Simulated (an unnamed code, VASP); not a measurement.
Two plane-wave programs on CsMg3

```
Cs Mg
1.0
     3.77746    0.00000    0.00000
     0.00000    4.93321    0.00000
     0.00000    0.00000    8.49038
Cs Mg
1 3
Direct
  0.50000 0.00000 0.13759
  0.50000 0.50000 0.74904
  0.00000 0.50000 0.44918
  0.00000 0.00000 0.66419
```

Change from the starting cell: volume scaled by 1.02.

Alike in both runs: task single point; functional PBE; k mesh 7 × 6 × 3; occupations fermi-dirac, width 0.05 eV; no spin polarisation.

|  | VASP | unnamed code |
| --- | --- | --- |
| version | VASP 6.6.1 | unnamed code |
| potentials or method | VASP PAW PBE potentials, release 64 (Cs_sv, Mg) | unnamed-code PAW |
| plane-wave cutoff (eV) | 520 | 420 |
| valence electrons in the cell | 15 | 39 |

|  | VASP | unnamed code | unnamed code less VASP |
| --- | --- | --- | --- |
| gap on the k mesh at the Fermi level (eV) | none | none | - |
| pressure (GPa) | -0.2 | -0.2 | +0.03 |
| largest component of the traceless stress (GPa) | 0.56 | 0.56 | -0.001 |
| rms of the force components (eV/Å) | 0.033 | 0.032 | -0.0016 |

Atom by atom the forces differ by 0.003 eV/Å (rms over components). A gap of «none» marks a metal or a gap that the smearing closes. With one functional, cell and mesh, what is left measures potentials, basis and numerics. The two sets of potentials don't hold the same shells in valence.

Spin-orbit coupling is left out, which matters for the levels of Cs.

Cost of the runs:

- unnamed code: 13 s of wall time on 2 threads of an Intel Xeon at 2.5 GHz (Skylake/Cascade Lake), started by `dft run input.yaml --threads 2 --pin off --max-ram 5120MiB --backend cpu --events-out ev --progress --plain --runs-dir out`.

Each run was timed once on a shared host, so it is rough. A run may also have computed things that aren't shown. The unnamed code was a development build. These times show the scale of the cost.
